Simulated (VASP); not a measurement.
# RbBiO3 (P4/mmm) in VASP: further runs

RbBiO3 is run at these levels: PBEsol; tasks: single point.

Everything below comes from runs of VASP 6.6.1. Logs are shortened: lines on timing, memory, paths and dates and some standing lists are left out, and cuts for length are marked.

### 1 The cell of the first run

The structure is tetragonal, space group P4/mmm (No. 123). Conventional cell: a = 4.260 Å, b = 4.260 Å, c = 4.118 Å, α = 90.00°, β = 90.00°, γ = 90.00°. Rb (site symmetry 4/mmm) has 12 O at 2.96 to 3.01 Å and 8 Bi at 3.65 Å within 3.9 Å. Bi (site symmetry 4/mmm) has 6 O at 2.06 to 2.13 Å within 2.7 Å. Within 2.7 Å of O (site symmetry 4/mmm) lie 2 Bi at 2.06 Å. O (site symmetry mmm) has 2 Bi at 2.13 Å within 2.8 Å.

### 2 Single point, PBEsol

INCAR

```
SYSTEM = RbBiO3
PREC     = Accurate       ! precision mode
ENCUT    = 520            ! plane-wave cutoff, eV
EDIFF    = 1E-7           ! SCF threshold, eV
ISMEAR   = -1             ! smearing method
SIGMA    = 0.02           ! smearing width, eV
LREAL    = .False.        ! projectors in reciprocal space
LASPH    = .True.         ! aspherical terms in the spheres
NELM     = 80             ! most SCF steps
ALGO     = Normal         ! electronic algorithm
ISIF     = 2              ! what is computed and relaxed
LWAVE    = .False.        ! write WAVECAR
LCHARG   = .False.        ! write CHGCAR
GGA      = PS             ! functional
NBANDS   = 29             ! bands
```

KPOINTS

```
regular mesh
0
Gamma
  6 6 6
  0 0 0
```

POSCAR

```
RbBiO3
1.0
    4.2598220000      0.0000000000      0.0000000000
    0.0000000000      4.2598220000      0.0000000000
    0.0000000000      0.0000000000      4.1178279333
Rb Bi O
1 1 3
Direct
    0.0000000000      0.0000000000      0.0000000000
    0.5000000000      0.5000000000      0.5000000000
    0.5000000000      0.5000000000      0.0000000000
    0.5000000000      0.0000000000      0.5000000000
    0.0000000000      0.5000000000      0.5000000000
```

Potentials or basis: VASP PAW PBE potentials, release 64 (Rb_sv, Bi_d, O).

The run is started by

```
$ cat potpaw_PBE.64/Rb_sv/POTCAR potpaw_PBE.64/Bi_d/POTCAR potpaw_PBE.64/O/POTCAR > POTCAR
$ mpirun -np 1 vasp_std > vasp.out
```

OUTCAR:

```text
SYSTEM = RbBiO3
   PREC = Accurate
   ENCUT = 520
   EDIFF = 1E-7
   ISMEAR = -1
   LREAL = .False.
   LASPH = .True.
   NELM = 80
   ISIF = 2
   GGA = PS

 ion  position               nearest neighbor table
   1  0.000  0.000  0.000-   4 2.96   5 2.96   4 2.96   5 2.96   5 2.96   5 2.96   4 2.96   4 2.96
                             3 3.01   3 3.01   3 3.01   3 3.01   2 3.65   2 3.65   2 3.65   2 3.65
   2  0.500  0.500  0.500-   3 2.06   3 2.06   5 2.13   4 2.13   4 2.13   5 2.13   1 3.65   1 3.65
                             1 3.65   1 3.65   1 3.65   1 3.65   1 3.65   1 3.65
   3  0.500  0.500  0.000-   2 2.06   2 2.06   1 3.01   1 3.01   1 3.01   1 3.01
   4  0.500  0.000  0.500-   2 2.13   2 2.13   1 2.96   1 2.96   1 2.96   1 2.96
   5  0.000  0.500  0.500-   2 2.13   2 2.13   1 2.96   1 2.96   1 2.96   1 2.96

  LATTYP: Found a simple tetragonal cell.
 ALAT       =     4.2598220000
 C/A-ratio  =     0.9666666667

  Lattice vectors:

 A1 = (   4.2598220000,   0.0000000000,   0.0000000000)
 A2 = (   0.0000000000,   4.2598220000,   0.0000000000)
 A3 = (   0.0000000000,   0.0000000000,   4.1178279333)

Analysis of symmetry for initial positions (statically):
=====================================================================
 Subroutine PRICEL returns:
 Original cell was already a primitive cell.

 Routine SETGRP: Setting up the symmetry group for a
 simple tetragonal supercell.

 Subroutine GETGRP returns: Found 16 space group operations
 (whereof 16 operations were pure point group operations)
 out of a pool of 16 trial point group operations.

The static configuration has the point symmetry D_4h.

Analysis of symmetry for dynamics (positions and initial velocities):
=====================================================================
 Subroutine PRICEL returns:
 Original cell was already a primitive cell.

 Routine SETGRP: Setting up the symmetry group for a
 simple tetragonal supercell.

 Subroutine GETGRP returns: Found 16 space group operations
 (whereof 16 operations were pure point group operations)
 out of a pool of 16 trial point group operations.

The dynamic configuration has the point symmetry D_4h.

 Subroutine INISYM returns: Found 16 space group operations
 (whereof 16 operations are pure point group operations),
 and found     1 'primitive' translations

----------------------------------------------------------------------------------------

                                     Primitive cell

  volume of cell :      74.7224

  direct lattice vectors                    reciprocal lattice vectors
     4.259822000  0.000000000  0.000000000     0.234751593  0.000000000  0.000000000
     0.000000000  4.259822000  0.000000000     0.000000000  0.234751593  0.000000000
     0.000000000  0.000000000  4.117827933     0.000000000  0.000000000  0.242846475

  length of vectors
     4.259822000  4.259822000  4.117827933     0.234751593  0.234751593  0.242846475

  position of ions in fractional coordinates (direct lattice)
     0.000000000  0.000000000  0.000000000
     0.500000000  0.500000000  0.500000000
     0.500000000  0.500000000  0.000000000
     0.500000000  0.000000000  0.500000000
     0.000000000  0.500000000  0.500000000

  ion indices of the primitive-cell ions
   primitive index   ion index
                 1           1
                 2           2
                 3           3
                 4           4
                 5           5

----------------------------------------------------------------------------------------

 KPOINTS: regular mesh

Automatic generation of k-mesh.
 Grid dimensions read from file:
 generate k-points for:    6    6    6

 Generating k-lattice:

  Cartesian coordinates                     Fractional coordinates (reciprocal lattice)
     0.039125265  0.000000000  0.000000000     0.166666667  0.000000000  0.000000000
     0.000000000  0.039125265  0.000000000     0.000000000  0.166666667  0.000000000
     0.000000000  0.000000000  0.040474413     0.000000000  0.000000000  0.166666667

  Length of vectors
     0.039125265  0.039125265  0.040474413

  Shift w.r.t. Gamma in fractional coordinates (k-lattice)
     0.000000000  0.000000000  0.000000000

 Subroutine IBZKPT returns following result:
 ===========================================

 Found     40 irreducible k-points:

 Following reciprocal coordinates:
            Coordinates               Weight
  0.000000  0.000000  0.000000      1.000000
  0.166667  0.000000  0.000000      4.000000
  0.333333  0.000000  0.000000      4.000000
  0.500000  0.000000  0.000000      2.000000
  0.166667  0.166667  0.000000      4.000000
  0.333333  0.166667  0.000000      8.000000
[... 16 lines left out ...]
  0.333333  0.000000  0.333333      8.000000
  0.500000  0.000000  0.333333      4.000000
 [... further k-points ...]
   k-points           NKPTS =     40   k-points in BZ     NKDIM =     40   number of bands    NBANDS=     29
   number of dos      NEDOS =    301   number of ions     NIONS =      5
   total plane-waves  NPLWV =  32768
   dimension x,y,z NGX =    32 NGY =   32 NGZ =   32
   dimension x,y,z NGXF=    64 NGYF=   64 NGZF=   64
   ions per type =               1   1   3
   NGX,Y,Z   is equivalent  to a cutoff of  12.49, 12.49, 12.92 a.u.
   NGXF,Y,Z  is equivalent  to a cutoff of  24.98, 24.98, 25.84 a.u.
 SYSTEM =  RbBiO3
   PREC   = accura    normal or accurate (medium, high low for compatibility)
   ISTART =      0    job   : 0-new  1-cont  2-samecut
   ICHARG =      2    charge: 1-file 2-atom 10-const
   ISPIN  =      1    spin polarized calculation?
   LNONCOLLINEAR =      F non collinear calculations
   LSORBIT =      F    spin-orbit coupling
   LASPH  =      T    aspherical Exc in radial PAW
   ENCUT  =  520.0 eV  38.22 Ry    6.18 a.u.   7.92  7.92  7.66*2*pi/ulx,y,z
   NELM   =     80;   NELMIN=  2; NELMDL= -5     # of ELM steps
   EDIFF  = 0.1E-06   stopping-criterion for ELM
   LREAL  =      F    real-space projection
   EDIFFG = 0.1E-05   stopping-criterion for IOM
   NSW    =      0    number of steps for IOM
   IBRION =     -1    ionic relax: 0-MD 1-quasi-New 2-CG
   NFREE  =      0    steps in history (QN), initial steepest desc. (CG)
   ISIF   =      2    stress and relaxation
   ISYM   =      2    0-nonsym 1-usesym 2-fastsym
   POTIM  = 0.5000    time-step for ionic-motion
   TEBEG  =    0.0;   TEEND  =   0.0 temperature during run
   PSTRESS=    0.0 pullay stress
   NELECT =      42.0000    total number of electrons
   NUPDOWN=      -1.0000    fix difference up-down
   EMIN   =  10.00;   EMAX   =-10.00  energy-range for DOS
   EFERMI =   0.00;   METHOD = LEGACY
   ISMEAR =    -1;   SIGMA  =   0.02  broadening in eV -4-tet -1-fermi 0-gaus
   EFERMI_NEDOS =   21; number of points for ismear=-14 and -15
   IALGO  =     38    algorithm
   IMIX   =      4    mixing-type and parameters
     AMIX     =   0.40;   BMIX     =  1.00
     AMIX_MAG =   1.60;   BMIX_MAG =  1.00
  volume/ion in A,a.u.               =      14.94       100.85
  Fermi-wavevector in a.u.,A,eV,Ry     =   1.351059  2.553131 24.835526  1.825360
  Thomas-Fermi vector in A             =   2.478512
   LORBIT       =      0    0 simple, 1 ext, 2 COOP (PROOUT), +10 PAW based schemes
   GGA     = PS    functional components
   LHFCALC =     F    Hartree Fock is set to
   AEXX    =    0.0000 exact exchange contribution
   IVDW    =     0    specifies the selected vdW correction
   LEPSILON=     F    determine dielectric tensor
   LRPA    =     F    only Hartree local field effects (RPA)
 non-spin polarized calculation
  energy-cutoff  :      520.00
  volume of cell :       74.72
 maximum number of plane-waves:      2032
 NGX is ok and might be reduce to    32
   NGX = 15   NGY = 15   NGZ = 15

 number of electron      41.9999997 magnetization

 Free energy of the ion-electron system (eV)
  ---------------------------------------------------
  ext. energy  EPLUGINS =         0.00000000
  ---------------------------------------------------
  free energy    TOTEN  =       -26.41771591 eV

  energy without entropy =      -26.41443920  energy(sigma->0) =      -26.41607755

 E-fermi :   2.8087     XC(G=0): -10.7405

 val. band max:        2.7871720079   @ k =   0.1667   0.1667   0.1667
 cond. band min:       2.8190163825   @ k =   0.5000   0.3333   0.3333
 fundamental gap:      0.0318443746
 Fermi energy:         2.8087300335

 k-point     1 :       0.0000    0.0000    0.0000
  band No.  band energies     occupation
      1     -20.6816      2.00000
      2     -19.5531      2.00000
      3     -19.3482      2.00000
      4     -18.7448      2.00000
      5     -18.7406      2.00000
      6     -18.7406      2.00000
[... 21 lines left out ...]
     28      12.8583      0.00000
     29      14.1120      0.00000

 k-point     2 :       0.1667    0.0000    0.0000
  band No.  band energies     occupation
      1     -20.6710      2.00000
      2     -19.5443      2.00000
      3     -19.3063      2.00000
      4     -18.7480      2.00000
      5     -18.7438      2.00000
      6     -18.7404      2.00000
[... 21 lines left out ...]
     28      12.9749      0.00000
     29      13.6907      0.00000

 k-point     3 :       0.3333    0.0000    0.0000
  band No.  band energies     occupation
      1     -20.6497      2.00000
      2     -19.5335      2.00000
      3     -19.2141      2.00000
      4     -18.7545      2.00000
      5     -18.7502      2.00000
      6     -18.7402      2.00000
[... 21 lines left out ...]
     28      12.8784      0.00000
     29      13.2586      0.00000

 k-point     4 :       0.5000    0.0000    0.0000
  band No.  band energies     occupation
      1     -20.6389      2.00000
      2     -19.5301      2.00000
      3     -19.1652      2.00000
      4     -18.7578      2.00000
      5     -18.7534      2.00000
      6     -18.7401      2.00000
[... 597 lines left out ...]
     28      13.0569      0.00000
     29      13.2015      0.00000

 k-point    23 :       0.3333    0.0000    0.3333
  band No.  band energies     occupation
      1     -20.6235      2.00000
      2     -19.3116      2.00000
      3     -19.1581      2.00000
      4     -18.7618      2.00000
      5     -18.7555      2.00000
      6     -18.7538      2.00000
[... 21 lines left out ...]
     28      13.5752      0.00000
     29      13.5850      0.00000

 k-point    24 :       0.5000    0.0000    0.3333
  band No.  band energies     occupation
      1     -20.6170      2.00000
      2     -19.3102      2.00000
      3     -19.0999      2.00000
      4     -18.7637      2.00000
      5     -18.7570      2.00000
      6     -18.7553      2.00000
[... 21 lines left out ...]
     28      13.8256      0.00000
     29      13.8908      0.00000

 [... further k-points ...]

------------------------ aborting loop because EDIFF is reached ----------------------------------------

  FORCE on cell =-STRESS in cart. coord.  units (eV):
  Direction    XX          YY          ZZ          XY          YZ          ZX
  --------------------------------------------------------------------------------------
  -------------------------------------------------------------------------------------
  Total        0.5777955      0.5777955      4.4400325      0.0000000      0.0000000      0.0000000
  in kB       12.3889261     12.3889261     95.2019036      0.0000000      0.0000000      0.0000000
  external PRESSURE =      39.9932520 kB  Pullay stress =       0.0000000 kB

 VOLUME and BASIS-vectors are now :
 -----------------------------------------------------------------------------
  energy-cutoff  :      520.00
  volume of cell :       74.72
      direct lattice vectors                 reciprocal lattice vectors
     4.259822000  0.000000000  0.000000000     0.234751593  0.000000000  0.000000000
     0.000000000  4.259822000  0.000000000     0.000000000  0.234751593  0.000000000
     0.000000000  0.000000000  4.117827933     0.000000000  0.000000000  0.242846475

 POSITION                                       TOTAL-FORCE (eV/Angst)
 -----------------------------------------------------------------------------------
      0.00000      0.00000      0.00000         0.000000      0.000000      0.000000
      2.12991      2.12991      2.05891         0.000000      0.000000      0.000000
      2.12991      2.12991      0.00000         0.000000      0.000000      0.000000
      2.12991      0.00000      2.05891         0.000000      0.000000      0.000000
      0.00000      2.12991      2.05891         0.000000      0.000000      0.000000
 -----------------------------------------------------------------------------------
    total drift:                                0.000000     -0.000000     -0.000000

  FREE ENERGIE OF THE ION-ELECTRON SYSTEM (eV)
  ---------------------------------------------------
  free  energy   TOTEN  =       -26.4177159057 eV

  energy  without entropy=      -26.4144391994  energy(sigma->0) =      -26.41607755
```

Wall time 34 s (1 thread of Intel Xeon 6975P-C (Granite Rapids), shared host); peak memory 0.22 GiB.

Results:

| Quantity | Value |
| --- | --- |
| Free energy | -26.4177 eV |
| Pressure | 4.0 GPa |
| Band gap on the k mesh | zero (band 21 reaches 2.96 eV, above the bottom of band 22 at 2.27 eV) |

Caveat: the PAW data sets were made with another functional, which shifts forces and pressure a little; spin-orbit coupling is left out, which moves the levels of the heavy elements.

(Part 1 of 3 ends here.)
